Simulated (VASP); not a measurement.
# PtSe2 (Sudovikovite): convergence with the k-mesh and PAW data sets, part 2 of 2

How sensitive are energy, pressure and forces of PtSe2 (Sudovikovite) to the k-mesh and PAW data sets? The series runs use PBEsol. The start is a cell from a database of measured crystal structures.

VASP 6.6.1, plane waves and PAW; the level of theory is named at each step.

So far. Step 6 (K-mesh: 6 6 4): Against the run before the energy moves by +7.97 meV an atom and the pressure by +0.11 GPa, after 12 cycles in 3 s.

The database entry behind the starting cell has ideal inner coordinates that were not refined, so it need not match the best structure at ambient conditions.

### Step 7. K-mesh: 8 8 5

Level of this step: PBEsol; plane waves and PAW (Pt, Se) (VASP).

The input, INCAR:

```
SYSTEM = PtSe2
PREC = Accurate
ENCUT = 400
EDIFF = 1E-06
NELM = 100
ISMEAR = -1
SIGMA = 0.05
LREAL = .FALSE.
ALGO = Normal
GGA = PS
NBANDS = 17
LASPH = .TRUE.
LORBIT = 11
LWAVE = .FALSE.
LCHARG = .FALSE.
KPAR = 4
ISIF = 2
```

The input, POSCAR:

```
PtSe2
1.0
    3.7240000000      0.0000000000      0.0000000000
   -1.8620000000      3.2250786037      0.0000000000
    0.0000000000      0.0000000000      5.0620000000
Pt Se
1 2
Direct
    0.0000000000      0.0000000000      0.0000000000
    0.3333333333      0.6666666667      0.2500000000
    0.6666666667      0.3333333333      0.7500000000
```

The input, KPOINTS:

```
Automatic mesh
0
Gamma
8 8 5
0 0 0
```

Potentials, in the order of the species: Pt and Se (PBE family, release 64).

Launch:

```sh
$ mpirun -np 4 vasp_std
```

What it wrote:

```text
[... set-up lines as in an earlier step ...]
 entering main loop
       N       E                     dE             d eps       ncg     rms          rms(c)
DAV:   1     0.896754838065E+02    0.89675E+02   -0.87541E+03  1432   0.913E+02
DAV:   2    -0.129276098272E+02   -0.10260E+03   -0.99562E+02  1730   0.195E+02
DAV:   3    -0.167340334846E+02   -0.38064E+01   -0.37807E+01  1632   0.384E+01
DAV:   4    -0.167593622097E+02   -0.25329E-01   -0.25323E-01  1789   0.341E+00
[...]
DAV:  10    -0.158872504698E+02   -0.63463E-04   -0.96662E-04  1582   0.215E-01    0.404E-02
DAV:  11    -0.158872439609E+02    0.65090E-05   -0.63411E-05  1740   0.753E-02    0.221E-02
DAV:  12    -0.158872441782E+02   -0.21733E-06   -0.61195E-06  1526   0.182E-02
   1 F= -.15887244E+02 E0= -.15884169E+02  d E =-.615055E-02
```

Wall time 3.8 s (4 MPI ranks of Intel Xeon 6975P-C (Granite Rapids), shared host); peak memory 0.64 GiB.

Parts of OUTCAR (step 7):

```text
  Total        1.0159100      1.0159100      0.4710057      0.0000000     -0.0000000      0.0000000
  in kB       26.7727956     26.7727956     12.4126531      0.0000000     -0.0000000      0.0000000
  external PRESSURE =      21.9860814 kB  Pullay stress =       0.0000000 kB

 POSITION                                       TOTAL-FORCE (eV/Angst)
 -----------------------------------------------------------------------------------
      0.00000      0.00000      0.00000        -0.000000      0.000000      0.000000
     -0.00000      2.15005      1.26550         0.000000     -0.000000      0.356242
      1.86200      1.07503      3.79650        -0.000000      0.000000     -0.356242
 -----------------------------------------------------------------------------------
    total drift:                               -0.000000      0.000000      0.000000

  FREE ENERGIE OF THE ION-ELECTRON SYSTEM (eV)
  ---------------------------------------------------
  free  energy   TOTEN  =       -15.8872441782 eV

  energy  without entropy=      -15.8810936317  energy(sigma->0) =      -15.88416890

[... 1 part as in an earlier step ...]

[... 2 further parts left out ...]
[key lines of the parts left out:]
E-fermi :   6.4273
```

Against the run before the energy moves by +0.18 meV an atom and the pressure by -0.01 GPa, after 12 cycles in 3.8 s.

### Step 8. K-mesh: 10 10 7

INCAR is that of step 7.

POSCAR is that of step 7.

The input, KPOINTS:

```
Automatic mesh
0
Gamma
10 10 7
0 0 0
```

Launch:

```sh
$ mpirun -np 4 vasp_std
```

What it wrote:

```text
[... set-up lines as in an earlier step ...]
 entering main loop
       N       E                     dE             d eps       ncg     rms          rms(c)
DAV:   1     0.898484086244E+02    0.89848E+02   -0.86389E+03  2800   0.911E+02
DAV:   2    -0.130065050390E+02   -0.10285E+03   -0.10018E+03  3455   0.195E+02
DAV:   3    -0.167328355096E+02   -0.37263E+01   -0.37007E+01  3272   0.382E+01
DAV:   4    -0.167581494393E+02   -0.25314E-01   -0.25306E-01  3586   0.343E+00
[...]
DAV:  10    -0.158890029726E+02   -0.57804E-04   -0.11313E-03  3157   0.215E-01    0.392E-02
DAV:  11    -0.158890012397E+02    0.17329E-05   -0.52742E-05  3429   0.631E-02    0.247E-02
DAV:  12    -0.158890009966E+02    0.24309E-06   -0.48591E-06  3015   0.166E-02
   1 F= -.15889001E+02 E0= -.15886655E+02  d E =-.469150E-02
```

The job ended after 5.4 s (4 MPI ranks; peak memory 0.73 GiB).

Parts of OUTCAR (step 8):

```text
  Total        1.0353904      1.0353904      0.4339106     -0.0000000      0.0000000      0.0000000
  in kB       27.2861710     27.2861710     11.4350675     -0.0000000      0.0000000      0.0000000
  external PRESSURE =      22.0024698 kB  Pullay stress =       0.0000000 kB

 POSITION                                       TOTAL-FORCE (eV/Angst)
 -----------------------------------------------------------------------------------
      0.00000      0.00000      0.00000        -0.000000      0.000000     -0.000000
     -0.00000      2.15005      1.26550         0.000000      0.000000      0.319594
      1.86200      1.07503      3.79650        -0.000000     -0.000000     -0.319594
 -----------------------------------------------------------------------------------
    total drift:                               -0.000000      0.000000      0.000000

  FREE ENERGIE OF THE ION-ELECTRON SYSTEM (eV)
  ---------------------------------------------------
  free  energy   TOTEN  =       -15.8890009966 eV

  energy  without entropy=      -15.8843094949  energy(sigma->0) =      -15.88665525

[... 1 part as in an earlier step ...]

[... 2 further parts left out ...]
[key lines of the parts left out:]
E-fermi :   6.3800
```

Against the run before the energy moves by -0.83 meV an atom while the pressure stays within 0.01 GPa, after 12 cycles in 5.4 s.

### Step 9. K-mesh: 13 13 8

INCAR is that of step 8.

POSCAR is that of step 8.

The input, KPOINTS:

```
Automatic mesh
0
Gamma
13 13 8
0 0 0
```

Launch:

```sh
$ mpirun -np 4 vasp_std
```

What it wrote:

```text
[... set-up lines as in an earlier step ...]
 entering main loop
       N       E                     dE             d eps       ncg     rms          rms(c)
DAV:   1     0.888464130021E+02    0.88846E+02   -0.87489E+03  5262   0.915E+02
DAV:   2    -0.131105515255E+02   -0.10196E+03   -0.99030E+02  6307   0.195E+02
DAV:   3    -0.167333728399E+02   -0.36228E+01   -0.36001E+01  5894   0.377E+01
DAV:   4    -0.167582561005E+02   -0.24883E-01   -0.24876E-01  6484   0.340E+00
[...]
DAV:  10    -0.158876100261E+02   -0.63139E-04   -0.10694E-03  5846   0.217E-01    0.409E-02
DAV:  11    -0.158876059510E+02    0.40751E-05   -0.60967E-05  6464   0.725E-02    0.232E-02
DAV:  12    -0.158876057058E+02    0.24520E-06   -0.57798E-06  5495   0.187E-02
   1 F= -.15887606E+02 E0= -.15884618E+02  d E =-.597494E-02
```

It took 8.6 s on 4 MPI ranks; peak memory 0.89 GiB; 29 s of CPU time.

OUTCAR, selected parts (step 9):

```text
  Total        1.0380162      1.0380162      0.4222399      0.0000000     -0.0000000      0.0000000
  in kB       27.3553704     27.3553704     11.1275037      0.0000000     -0.0000000      0.0000000
  external PRESSURE =      21.9460815 kB  Pullay stress =       0.0000000 kB

 POSITION                                       TOTAL-FORCE (eV/Angst)
 -----------------------------------------------------------------------------------
      0.00000      0.00000      0.00000         0.000000      0.000000     -0.000000
     -0.00000      2.15005      1.26550         0.000000      0.000000      0.323342
      1.86200      1.07503      3.79650        -0.000000     -0.000000     -0.323342
 -----------------------------------------------------------------------------------
    total drift:                               -0.000000      0.000000      0.000000

  FREE ENERGIE OF THE ION-ELECTRON SYSTEM (eV)
  ---------------------------------------------------
  free  energy   TOTEN  =       -15.8876057058 eV

  energy  without entropy=      -15.8816307643  energy(sigma->0) =      -15.88461824

[... 1 part as in an earlier step ...]

[... 2 further parts left out ...]
[key lines of the parts left out:]
E-fermi :   6.3932
```

Against the run before the energy moves by +0.68 meV an atom and the pressure by -0.01 GPa, after 12 cycles in 8.6 s.

### Step 10. The k-mesh series as a table

This step: convergence of PBEsol results with the mesh; plane waves and PAW (VASP 6.6.1).

Derived from the runs above.

Differences are taken from the run with 13 13 8. Results of the series, by row:

```
setting     status  energy less the reference (meV/atom)  pressure (GPa)  largest force difference (meV/Å)  gap (eV)  SCF cycles  wall time (s)
  2 2 2  converged                                -75.65           0.887                              1498    0.1183          14            1.8
  3 3 2  converged                                -29.29           1.962                             104.2         0          13              2
  4 4 3  converged                                -20.52           1.843                             72.68         0          12            2.4
  5 5 3  converged                                    -8           2.095                             57.55         0          12            2.4
  6 6 4  converged                              -0.03211           2.208                             23.99         0          12              3
  8 8 5  converged                                0.1498           2.199                              32.9         0          12            3.8
10 10 7  converged                                -0.679             2.2                             3.748         0          12            5.4
13 13 8  converged                                     0           2.195                                 0         0          12            8.6
```

### Step 11. PAW data sets: minimal 64: Pt Se

This step: PBEsol; plane waves and PAW (Pt, Se) (VASP 6.6.1).

Data sets differ in which electrons are valence and how hard the partial waves are.

INCAR is that of step 9.

POSCAR is that of step 9.

The input, KPOINTS:

```
Automatic mesh
0
Gamma
6 6 4
0 0 0
```

Launch:

```sh
$ mpirun -np 4 vasp_std
```

What it wrote:

```text
[... set-up lines as in an earlier step ...]
 entering main loop
       N       E                     dE             d eps       ncg     rms          rms(c)
[... 12 cycles as in an earlier step ...]
   1 F= -.15888621E+02 E0= -.15884715E+02  d E =-.781216E-02
```

Wall time 3 s (4 MPI ranks); peak memory 0.59 GiB.

From OUTCAR (step 11):

```text
   NELECT =      22.0000    total number of electrons

 E-fermi :   6.3856

 k-point     1 :       0.0000    0.0000    0.0000
  band No.  band energies     occupation
    ...
      6       2.3745      2.00000
      7       2.3745      2.00000
      8       3.8199      2.00000
      9       5.3321      2.00000
     10       5.3321      2.00000
     11       6.8081      0.00043
     12       7.8611      0.00000
     13       7.8611      0.00000
     14       9.8893      0.00000
     15      10.4891      0.00000
    ...

[... 11 parts as in an earlier step ...]

[... 10 further parts left out ...]
```

The k-mesh is coarse for a metal.

This step gave:

- irreducible k-points: 24
- Fermi energy: 6.386 eV
- pressure: 2.208 GPa

The series starts at -5.2949 eV an atom and 2.21 GPa, after 12 cycles in 3 s.

### Step 12. PAW data sets: recommended 54: Pt Se

INCAR is that of step 11.

POSCAR is that of step 11.

KPOINTS is that of step 11.

Potentials, in the order of the species: Pt and Se (PBE family, release 54).

Launch:

```sh
$ mpirun -np 4 vasp_std
```

What it wrote:

```text
[... set-up lines as in an earlier step ...]
 entering main loop
       N       E                     dE             d eps       ncg     rms          rms(c)
[... 12 cycles as in an earlier step ...]
   1 F= -.15888621E+02 E0= -.15884715E+02  d E =-.781216E-02
```

Run time: 3 s. Hardware: 4 MPI ranks; peak memory 0.59 GiB; 8.8 s of CPU time.

Parts of OUTCAR (step 12):

```text
[... 6 parts as in an earlier step ...]

[... 1 further part left out ...]
[key lines of the parts left out:]
E-fermi :   6.3856
```

With 22 valence electrons the pressure is 2.21 GPa, +0.00 GPa from the first of the series, after 12 cycles in 3 s.

### Step 13. PAW data sets: semicore 64: Pt pv Se

This step: PBEsol; plane waves and PAW (Pt_pv, Se) (VASP 6.6.1).

Changes to INCAR since step 12:

```diff
@@ -10,3 +10,3 @@
 GGA = PS
-NBANDS = 17
+NBANDS = 20
 LASPH = .TRUE.
```

POSCAR is that of step 12.

KPOINTS is that of step 12.

Potentials, in the order of the species: Pt_pv and Se (PBE family, release 64).

Launch:

```sh
$ mpirun -np 4 vasp_std
```

What it wrote:

```text
[... set-up lines as in an earlier step ...]
 entering main loop
       N       E                     dE             d eps       ncg     rms          rms(c)
DAV:   1     0.142064440051E+03    0.14206E+03   -0.14304E+04  1152   0.103E+03
DAV:   2    -0.106960857000E+02   -0.15276E+03   -0.14797E+03  1232   0.272E+02
DAV:   3    -0.166734666971E+02   -0.59774E+01   -0.58622E+01  1228   0.498E+01
DAV:   4    -0.167303668359E+02   -0.56900E-01   -0.56784E-01  1116   0.488E+00
[...]
DAV:  11    -0.158777755033E+02   -0.11666E-05   -0.38258E-05  1104   0.528E-02    0.157E-02
DAV:  12    -0.158777779765E+02   -0.24731E-05   -0.66730E-06  1060   0.191E-02    0.698E-03
DAV:  13    -0.158777780755E+02   -0.99060E-07   -0.67911E-07   660   0.637E-03
   1 F= -.15877778E+02 E0= -.15873892E+02  d E =-.777294E-02
```

Elapsed: 3.2 s, on 4 MPI ranks; peak memory 0.6 GiB.

Parts of OUTCAR (step 13):

```text
  Total        0.8497138      0.8497138      0.2605851      0.0000000      0.0000000      0.0000000
  in kB       22.3929422     22.3929422      6.8673326      0.0000000      0.0000000      0.0000000
  external PRESSURE =      17.2177390 kB  Pullay stress =       0.0000000 kB

 POSITION                                       TOTAL-FORCE (eV/Angst)
 -----------------------------------------------------------------------------------
      0.00000      0.00000      0.00000         0.000000      0.000000      0.000000
     -0.00000      2.15005      1.26550        -0.000000      0.000000      0.364425
      1.86200      1.07503      3.79650         0.000000     -0.000000     -0.364425
 -----------------------------------------------------------------------------------
    total drift:                               -0.000000      0.000000      0.000000

  FREE ENERGIE OF THE ION-ELECTRON SYSTEM (eV)
  ---------------------------------------------------
  free  energy   TOTEN  =       -15.8777780755 eV

  energy  without entropy=      -15.8700051385  energy(sigma->0) =      -15.87389161

[... 1 part as in an earlier step ...]

[... 2 further parts left out ...]
[key lines of the parts left out:]
E-fermi :   6.5837
```

With 28 valence electrons the pressure is 1.72 GPa, -0.49 GPa from the first of the series, after 13 cycles in 3.2 s.

### Step 14. PAW data sets: GW 64: Pt sv GW Se GW

This step: PBEsol; plane waves and PAW (Pt_sv_GW, Se_GW) (VASP 6.6.1).

Changes to INCAR since step 13:

```diff
@@ -2,3 +2,3 @@
 PREC = Accurate
-ENCUT = 400
+ENCUT = 430
 EDIFF = 1E-06
@@ -10,3 +10,3 @@
 GGA = PS
-NBANDS = 20
+NBANDS = 21
 LASPH = .TRUE.
```

POSCAR is that of step 13.

KPOINTS is that of step 13.

Potentials, in the order of the species: Pt_sv_GW and Se_GW (PBE family, release 64).

Launch:

```sh
$ mpirun -np 4 vasp_std
```

What it wrote:

```text
[... set-up lines as in an earlier step ...]
 entering main loop
       N       E                     dE             d eps       ncg     rms          rms(c)
DAV:   1     0.142811852895E+03    0.14281E+03   -0.16094E+04  1360   0.117E+03
DAV:   2    -0.108648791393E+02   -0.15368E+03   -0.14619E+03  1288   0.296E+02
DAV:   3    -0.189742522504E+02   -0.81094E+01   -0.78873E+01  1239   0.573E+01
DAV:   4    -0.191172678741E+02   -0.14302E+00   -0.14281E+00  1139   0.736E+00
[...]
DAV:  12    -0.158578118179E+02    0.36950E-04   -0.20463E-04  1266   0.109E-01    0.328E-02
DAV:  13    -0.158578121258E+02   -0.30783E-06   -0.15691E-05  1108   0.297E-02    0.644E-03
DAV:  14    -0.158578120853E+02    0.40469E-07   -0.53118E-07   664   0.542E-03
   1 F= -.15857812E+02 E0= -.15853897E+02  d E =-.783012E-02
```

The job ended after 5.8 s (4 MPI ranks; peak memory 0.69 GiB).

From OUTCAR (step 14):

```text
  Total        0.7807789      0.7807789      0.1866996      0.0000000      0.0000000     -0.0000000
  in kB       20.5762637     20.5762637      4.9201893      0.0000000      0.0000000     -0.0000000
  external PRESSURE =      15.3575722 kB  Pullay stress =       0.0000000 kB

 POSITION                                       TOTAL-FORCE (eV/Angst)
 -----------------------------------------------------------------------------------
      0.00000      0.00000      0.00000        -0.000000      0.000000      0.000000
     -0.00000      2.15005      1.26550         0.000000      0.000000      0.363856
      1.86200      1.07503      3.79650        -0.000000      0.000000     -0.363856
 -----------------------------------------------------------------------------------
    total drift:                               -0.000000     -0.000000     -0.000000

  FREE ENERGIE OF THE ION-ELECTRON SYSTEM (eV)
  ---------------------------------------------------
  free  energy   TOTEN  =       -15.8578120853 eV

  energy  without entropy=      -15.8499819609  energy(sigma->0) =      -15.85389702

[... 3 further parts left out ...]
[key lines of the parts left out:]
E-fermi :   6.2519
```

With 30 valence electrons the pressure is 1.54 GPa, -0.67 GPa from the first of the series, after 14 cycles in 5.8 s.

### Step 15. The PAW data sets series as a table

This step: convergence of PBEsol results with the datasets; plane waves and PAW (VASP 6.6.1).

No new run; the numbers come from the runs before.

Differences are taken from the run with minimal 64: Pt Se. Results of the series, by row:

```
                      setting     status  pressure (GPa)  largest force difference (meV/Å)  SCF cycles  wall time (s)
    minimal 64: Pt Se, 400 eV  converged           2.208                                 0          12              3
recommended 54: Pt Se, 400 eV  converged           2.208                                 0          12              3
semicore 64: Pt_pv Se, 400 eV  converged           1.722                             17.09          13            3.2
gw 64: Pt_sv_GW Se_GW, 430 eV  converged           1.536                             16.52          14            5.8
```

### Step 16. Outcome

| Quantity | Value |
| --- | --- |
| k-mesh from which the energy stays within 10 meV/atom of the reference | 5 5 3 |
| k-mesh from which the energy stays within 1 meV/atom of the reference | 6 6 4 |
| k-mesh from which the pressure stays within 0.2 GPa of the reference | 5 5 3 |
| spread of the pressure over the k-mesh | 1.32 GPa |
| spread of the energy over the k-mesh | 75.8 meV/atom |
| spread of the pressure over the PAW data sets | 0.672 GPa |

In words: From 6 6 4 on, the energy stays within 1 meV an atom of the reference, at 35 % of its time. The pressure holds within 0.2 GPa from 5 5 3 on. The energy swings above and below the reference, since the sum over k-points is not variational. A metal's Fermi surface slows this convergence. The choice of data set moves the pressure between 1.54 GPa (gw 64: Pt_sv_GW Se_GW) and 2.21 GPa (minimal 64: Pt Se); the cutoffs differ too (400 and 430 eV). Differences are taken from the run with 13 13 8, which is itself not the exact limit. Data sets differ in their zero of energy, so energies are not compared. The run at 2 2 2 is over 30 meV an atom or 2 GPa off and describes the material poorly.

[Lines on the potential files, build, host, timing and source positions are cut from VASP's logs without a mark.]

[Logs are printed without paths, hosts, clocks, repeated set-up lines and the standing remarks that a program may print on its own settings, such as how far it seeks lower states.]

[Hosts, paths, dates, database ids (printed as entryN), source tags and the programs' standing remarks are cut or masked in the printed files.]

[A measured line is paired with the nearest computed mode of its activity, which favours agreement.]

[In band tables of VASP the shares of atoms and orbitals are scaled to a sum of 1 inside the atoms' spheres.]
